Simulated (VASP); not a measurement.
# RbBr in VASP: notebook, part 2 of 2

VASP 6.6.1.

### 4 Single point, PBE

Input file INCAR:

```
SYSTEM = RbBr
ALGO     = Normal         ! electronic algorithm
EDIFF    = 1E-6           ! SCF threshold, eV
ENCUT    = 400            ! plane-wave cutoff, eV
GGA      = PE             ! functional
GGA_COMPAT= .False.      
ISIF     = 2              ! what is computed and relaxed
ISMEAR   = 0              ! smearing method
LASPH    = .True.         ! aspherical terms in the spheres
LCHARG   = .False.        ! write CHGCAR
LREAL    = .False.        ! projectors in reciprocal space
LWAVE    = .False.        ! write WAVECAR
NBANDS   = 42             ! bands
NELM     = 120            ! most SCF steps
PREC     = Accurate       ! precision mode
SIGMA    = 0.01           ! smearing width, eV
```

Input file KPOINTS:

```
k-points
0
Gamma
  2 2 2
  0 0 0
```

Input file POSCAR:

```
RbBr
1.0
    0.0000000000      6.8540000000      6.8540000000
    6.8540000000      0.0000000000      6.8540000000
    3.4270000000      3.4270000000      0.0000000000
Rb Br
4 4
Direct
   -0.0010237088     -0.0007558360     -0.0039088124
   -0.0041631894      0.5000609133      0.0042111176
    0.5059907353     -0.0049026116      0.0049207762
    0.5002858915      0.5030658739      0.0002251240
    0.2469707470      0.2514087394      0.5024180041
    0.2516321126      0.7481732565      0.4993908666
    0.7543115699      0.2542254888      0.4895370587
    0.7481272979      0.7486642107      0.4968098920
```

Started as:

```sh
$ cat potpaw_PBE.64/Rb_sv/POTCAR potpaw_PBE.64/Br/POTCAR > POTCAR
$ mpirun -np 1 vasp_std > vasp.out
```

Run time: 1.7 min. Hardware: 1 thread of AMD EPYC 7R13 (Zen 3), shared host; peak memory 0.31 GiB.

It converged, with:

| Quantity | Value |
| --- | --- |
| Free energy | -24.3382 eV |
| Pressure | 1.1 GPa |
| Largest force | 0.153 eV/Å |
| Band gap on the k mesh | 4.34 eV |

Forces on the atoms (eV/Å):
```
Rb   0.008  0.035  0.032
Rb  -0.059  0.031  0.089
Rb   0.054 -0.142  0.016
Rb  -0.038 -0.004 -0.087
Br  -0.041  0.050  0.025
Br   0.029 -0.029 -0.002
Br   0.004  0.004 -0.128
Br   0.044  0.056  0.056
```

Stress tensor (GPa, compression positive):
```
1.06 0.11 0.00
0.11 1.09 0.00
0.00 0.00 1.02
```

Levels at points of the mesh, in eV from the valence-band top:
```
           k point  band 30  band 31  band 32  band 33  band 34  band 35
(0.00, 0.00, 0.00)    -0.01     0.00     0.00     4.34     5.59     6.80
(0.50, 0.00, 0.00)    -0.23    -0.15    -0.13     5.60     5.63     6.40
(0.00, 0.50, 0.00)    -0.21    -0.16    -0.13     5.59     5.63     6.41
(0.50, 0.50, 0.00)    -0.11    -0.10    -0.08     5.70     5.70     6.21
(0.00, 0.00, 0.50)    -0.16    -0.16    -0.15     5.59     5.59     6.79
(0.50, 0.00, 0.50)    -0.30    -0.23    -0.21     6.37     6.41     6.46
(0.00, 0.50, 0.50)    -0.29    -0.25    -0.22     6.38     6.42     6.45
(0.50, 0.50, 0.50)    -0.30    -0.26    -0.24     6.71     6.72     7.01
```

Caveat: the k points lie up to 0.65 Å⁻¹ apart.

### 5 Molecular dynamics, PBE

Input file INCAR:

```
PREC = Normal
ENCUT = 350
EDIFF = 1E-5
ISMEAR = 0
SIGMA = 0.01
LREAL = False
LASPH = True
NELM = 120
ALGO = Normal
ISIF = 2
LWAVE = False
LCHARG = True
GGA = PE
IBRION = 0
NSW = 15
POTIM = 1.0
TEBEG = 300.0
TEEND = 300.0
ISYM = 0
NELMIN = 4
RANDOM_SEED = 664 0 0
MDALGO = 3
LANGEVIN_GAMMA = 10 10
GGA_COMPAT = False
MAXMIX = 40
```

Input file KPOINTS:

```
Automatic mesh
0
Gamma
  2 2 2
```

Input file POSCAR:

```
RbBr
1.0
    0.0000000000      6.8540000000      6.8540000000
    6.8540000000      0.0000000000      6.8540000000
    3.4270000000      3.4270000000      0.0000000000
Rb Br
4 4
Direct
    0.0000000000      0.0000000000      0.0000000000
    0.0000000000      0.5000000000      0.0000000000
    0.5000000000      0.0000000000      0.0000000000
    0.5000000000      0.5000000000      0.0000000000
    0.2500000000      0.2500000000      0.5000000000
    0.2500000000      0.7500000000      0.5000000000
    0.7500000000      0.2500000000      0.5000000000
    0.7500000000      0.7500000000      0.5000000000
```

Potentials or basis: VASP PAW PBE potentials, release 64 (Rb_sv, Br).

Started as:

```sh
$ cat potpaw_PBE.64/Rb_sv/POTCAR potpaw_PBE.64/Br/POTCAR > POTCAR
$ mpirun -np 1 vasp_std > vasp.out
```

OUTCAR:

```text
PREC = Normal
   ENCUT = 350
   EDIFF = 1E-5
   ISMEAR = 0
   LREAL = False
   LASPH = True
   NELM = 120
   ISIF = 2
   GGA = PE
   IBRION = 0
   NSW = 15
   POTIM = 1.0
   TEBEG = 300.0
   ISYM = 0
   NELMIN = 4

 ion  position               nearest neighbor table
   1  0.000  0.000  0.000-   6 3.43   7 3.43   8 3.43   5 3.43   6 3.43   7 3.43   3 4.85   3 4.85
                             2 4.85   2 4.85   2 4.85   2 4.85   4 4.85   3 4.85   3 4.85   4 4.85
   2  0.000  0.500  0.000-   5 3.43   7 3.43   8 3.43   5 3.43   6 3.43   8 3.43   4 4.85   4 4.85
                             1 4.85   1 4.85   1 4.85   1 4.85   3 4.85   4 4.85   3 4.85   4 4.85
   3  0.500  0.000  0.000-   5 3.43   6 3.43   8 3.43   5 3.43   7 3.43   8 3.43   4 4.85   4 4.85
                             1 4.85   1 4.85   4 4.85   2 4.85   4 4.85   1 4.85   1 4.85   2 4.85
   4  0.500  0.500  0.000-   5 3.43   6 3.43   7 3.43   6 3.43   7 3.43   8 3.43   3 4.85   3 4.85
                             2 4.85   2 4.85   3 4.85   1 4.85   3 4.85   2 4.85   1 4.85   2 4.85
   5  0.250  0.250  0.500-   1 3.43   2 3.43   3 3.43   2 3.43   3 3.43   4 3.43
   6  0.250  0.750  0.500-   1 3.43   2 3.43   4 3.43   1 3.43   3 3.43   4 3.43
   7  0.750  0.250  0.500-   1 3.43   3 3.43   4 3.43   1 3.43   2 3.43   4 3.43
   8  0.750  0.750  0.500-   2 3.43   3 3.43   4 3.43   1 3.43   2 3.43   3 3.43

IMPORTANT INFORMATION: All symmetrisations will be switched off!
NOSYMM: (Re-)initialisation of all symmetry stuff for point group C_1.

----------------------------------------------------------------------------------------

                                     Primitive cell

  volume of cell :     321.9825

  direct lattice vectors                    reciprocal lattice vectors
     0.000000000  6.854000000  6.854000000    -0.072950102  0.072950102  0.072950102
     6.854000000  0.000000000  6.854000000     0.072950102 -0.072950102  0.072950102
     3.427000000  3.427000000  0.000000000     0.145900204  0.145900204 -0.145900204

  length of vectors
     9.693019757  9.693019757  4.846509878     0.126353283  0.126353283  0.252706567

  position of ions in fractional coordinates (direct lattice)
     0.000000000  0.000000000  0.000000000
     0.000000000  0.500000000  0.000000000
     0.500000000  0.000000000  0.000000000
     0.500000000  0.500000000  0.000000000
     0.250000000  0.250000000  0.500000000
     0.250000000  0.750000000  0.500000000
     0.750000000  0.250000000  0.500000000
     0.750000000  0.750000000  0.500000000

  ion indices of the primitive-cell ions
   primitive index   ion index
                 1           1
                 2           2
                 3           3
                 4           4
                 5           5
                 6           6
                 7           7
                 8           8

----------------------------------------------------------------------------------------

 KPOINTS: Automatic mesh

Automatic generation of k-mesh.
 Grid dimensions read from file:
 generate k-points for:    2    2    2

 Generating k-lattice:

  Cartesian coordinates                     Fractional coordinates (reciprocal lattice)
    -0.036475051  0.036475051  0.036475051     0.500000000  0.000000000  0.000000000
     0.036475051 -0.036475051  0.036475051     0.000000000  0.500000000  0.000000000
     0.072950102  0.072950102 -0.072950102     0.000000000  0.000000000  0.500000000

  Length of vectors
     0.063176642  0.063176642  0.126353283
[... 23 lines left out ...]
   dimension x,y,z NGXF=    96 NGYF=   96 NGZF=   48
   ions per type =               4   4
   NGX,Y,Z   is equivalent  to a cutoff of   8.23,  8.23,  8.23 a.u.
   NGXF,Y,Z  is equivalent  to a cutoff of  16.47, 16.47, 16.47 a.u.
 SYSTEM =  unknown system
   PREC   = normal    normal or accurate (medium, high low for compatibility)
   ISTART =      0    job   : 0-new  1-cont  2-samecut
   ICHARG =      2    charge: 1-file 2-atom 10-const
   ISPIN  =      1    spin polarized calculation?
   LNONCOLLINEAR =      F non collinear calculations
   LSORBIT =      F    spin-orbit coupling
   LASPH  =      T    aspherical Exc in radial PAW
   ENCUT  =  350.0 eV  25.72 Ry    5.07 a.u.  14.79 14.79  7.39*2*pi/ulx,y,z
   NELM   =    120;   NELMIN=  4; NELMDL= -5     # of ELM steps
   EDIFF  = 0.1E-04   stopping-criterion for ELM
   LREAL  =      F    real-space projection
   EDIFFG = 0.1E-03   stopping-criterion for IOM
   NSW    =     15    number of steps for IOM
   IBRION =      0    ionic relax: 0-MD 1-quasi-New 2-CG
   NFREE  =      0    steps in history (QN), initial steepest desc. (CG)
   ISIF   =      2    stress and relaxation
   ISYM   =      0    0-nonsym 1-usesym 2-fastsym
   POTIM  = 1.0000    time-step for ionic-motion
   TEBEG  =  300.0;   TEEND  = 300.0 temperature during run
   PSTRESS=    0.0 pullay stress
   NELECT =      64.0000    total number of electrons
   NUPDOWN=      -1.0000    fix difference up-down
   EMIN   =  10.00;   EMAX   =-10.00  energy-range for DOS
   EFERMI =   0.00;   METHOD = LEGACY
   ISMEAR =     0;   SIGMA  =   0.01  broadening in eV -4-tet -1-fermi 0-gaus
   EFERMI_NEDOS =   21; number of points for ismear=-14 and -15
   IALGO  =     38    algorithm
   IMIX   =      4    mixing-type and parameters
     AMIX     =   0.40;   BMIX     =  1.00
     AMIX_MAG =   1.60;   BMIX_MAG =  1.00
  volume/ion in A,a.u.               =      40.25       271.61
  Fermi-wavevector in a.u.,A,eV,Ry     =   0.955412  1.805467 12.419564  0.912812
  Thomas-Fermi vector in A             =   2.084247
   LORBIT       =      0    0 simple, 1 ext, 2 COOP (PROOUT), +10 PAW based schemes
   GGA     = PE    functional components
   LHFCALC =     F    Hartree Fock is set to
   AEXX    =    0.0000 exact exchange contribution
   IVDW    =     0    specifies the selected vdW correction
   LEPSILON=     F    determine dielectric tensor
   LRPA    =     F    only Hartree local field effects (RPA)
 molecular dynamics for ions
 non-spin polarized calculation
 Gauss-broadening in eV      SIGMA  =   0.01
  energy-cutoff  :      350.00
  volume of cell :      321.98
 maximum number of plane-waves:      4822
   NGX = 29   NGY = 29   NGZ = 15

--------------------------------------- Ionic step        1  -------------------------------------------

 number of electron      63.9999928 magnetization

 Free energy of the ion-electron system (eV)
  ---------------------------------------------------
  ext. energy  EPLUGINS =         0.00000000
  ---------------------------------------------------
  free energy    TOTEN  =       -24.35289532 eV

  energy without entropy =      -24.35289532  energy(sigma->0) =      -24.35289532

------------------------ aborting loop because EDIFF is reached ----------------------------------------

  FORCE on cell =-STRESS in cart. coord.  units (eV):
  Direction    XX          YY          ZZ          XY          YZ          ZX
  --------------------------------------------------------------------------------------
  -------------------------------------------------------------------------------------
  Total        2.1365756      2.1365653      1.9937566      0.2240436     -0.0000244     -0.0000596
  in kB       10.6315488     10.6314977      9.9208849      1.1148355     -0.0001215     -0.0002968
  external PRESSURE =      10.3946438 kB  Pullay stress =       0.0000000 kB
[... 133 lines left out ...]
  ENERGY OF THE ELECTRON-ION-THERMOSTAT SYSTEM (eV)
  ---------------------------------------------------
% ion-electron   TOTEN  =       -24.352621  see above
  kinetic energy EKIN   =         0.355659
  kin. lattice  EKIN_LAT=         0.000000  (temperature  343.94 K)
  nose potential ES     =         0.000000
  nose kinetic   EPS    =         0.000000
  ---------------------------------------------------
  total energy   ETOTAL =       -23.996962 eV

[... ionic steps 4 to 12 ...]

--------------------------------------- Ionic step       13  -------------------------------------------

 number of electron      63.9999986 magnetization

------------------------ aborting loop because EDIFF is reached ----------------------------------------
[... 99 lines left out ...]
--------------------------------------- Ionic step       15  -------------------------------------------

 number of electron      63.9999994 magnetization

 Free energy of the ion-electron system (eV)
  ---------------------------------------------------
  ext. energy  EPLUGINS =         0.00000000
  ---------------------------------------------------
  free energy    TOTEN  =       -24.34084756 eV

  energy without entropy =      -24.34084756  energy(sigma->0) =      -24.34084756

 E-fermi :  -1.6834     XC(G=0):  -7.2298

 val. band max:       -1.7386836086   @ k =   0.0000   0.0000   0.0000
 cond. band min:       2.6140837226   @ k =   0.0000   0.0000   0.0000
 fundamental gap:      4.3527673312
 Fermi energy:        -1.6833856731

 k-point     1 :       0.0000    0.0000    0.0000
  band No.  band energies     occupation
      1     -26.2115      2.00000
      2     -26.1835      2.00000
      3     -26.1396      2.00000
      4     -26.1103      2.00000
      5     -13.9864      2.00000
      6     -13.9673      2.00000
[... 358 lines left out ...]
  ENERGY OF THE ELECTRON-ION-THERMOSTAT SYSTEM (eV)
  ---------------------------------------------------
% ion-electron   TOTEN  =       -24.340848  see above
  kinetic energy EKIN   =         0.307327
  kin. lattice  EKIN_LAT=         0.000000  (temperature  297.20 K)
  nose potential ES     =         0.000000
  nose kinetic   EPS    =         0.000000
  ---------------------------------------------------
  total energy   ETOTAL =       -24.033520 eV
```

It took 4 min on 1 thread of AMD EPYC 7R13 (Zen 3), shared host; peak memory 0.28 GiB.

The path:
```
step  potential energy change (eV)  largest force (eV/Å)  pressure (GPa)  volume (Å³)  temperature (K)
   1                        0.0000                0.0001            1.04       321.98              304
   2                        0.0001                0.0105            1.03       321.98              323
   3                        0.0003                0.0196            1.04       321.98              344
   4                        0.0006                0.0289            1.04       321.98              345
   5                        0.0011                0.0373            1.04       321.98              334
   6                        0.0017                0.0466            1.04       321.98              320
   7                        0.0024                0.0554            1.04       321.98              310
   8                        0.0032                0.0638            1.04       321.98              298
   9                        0.0041                0.0719            1.05       321.98              287
  10                        0.0051                0.0810            1.05       321.98              299
  11                        0.0063                0.0897            1.05       321.98              318
  12                        0.0076                0.0986            1.05       321.98              320
  13                        0.0090                0.1066            1.05       321.98              302
  14                        0.0105                0.1147            1.06       321.98              294
  15                        0.0120                0.1218            1.06       321.98              297
```

Caveat: the k points lie up to 0.65 Å⁻¹ apart.

### 6 Summary

| task | cell | cutoff (eV) | gap on the mesh (eV) | pressure (GPa) | largest force (eV/Å) |
| --- | --- | --- | --- | --- | --- |
| single point | as given, atomic positions A | 400 | 4.36 | 1.0 | 0.05 |
| single point | as given, atomic positions B | 400 | 4.35 | 1.0 | 0.10 |
| single point | as given, atomic positions C | 400 | 4.34 | 1.1 | 0.15 |
| molecular dynamics | as given, atomic positions D | 350 | - | - | - |

Alike in all rows: level PBE; potentials or basis VASP PAW PBE potentials, release 64 (Rb_sv, Br); no spin polarisation; k mesh 2 × 2 × 2; smearing gaussian 0.01 eV.

Caveats: all runs use coarse meshes.

Total energies depend on the potentials used, so only differences within one code and one set of settings carry meaning.
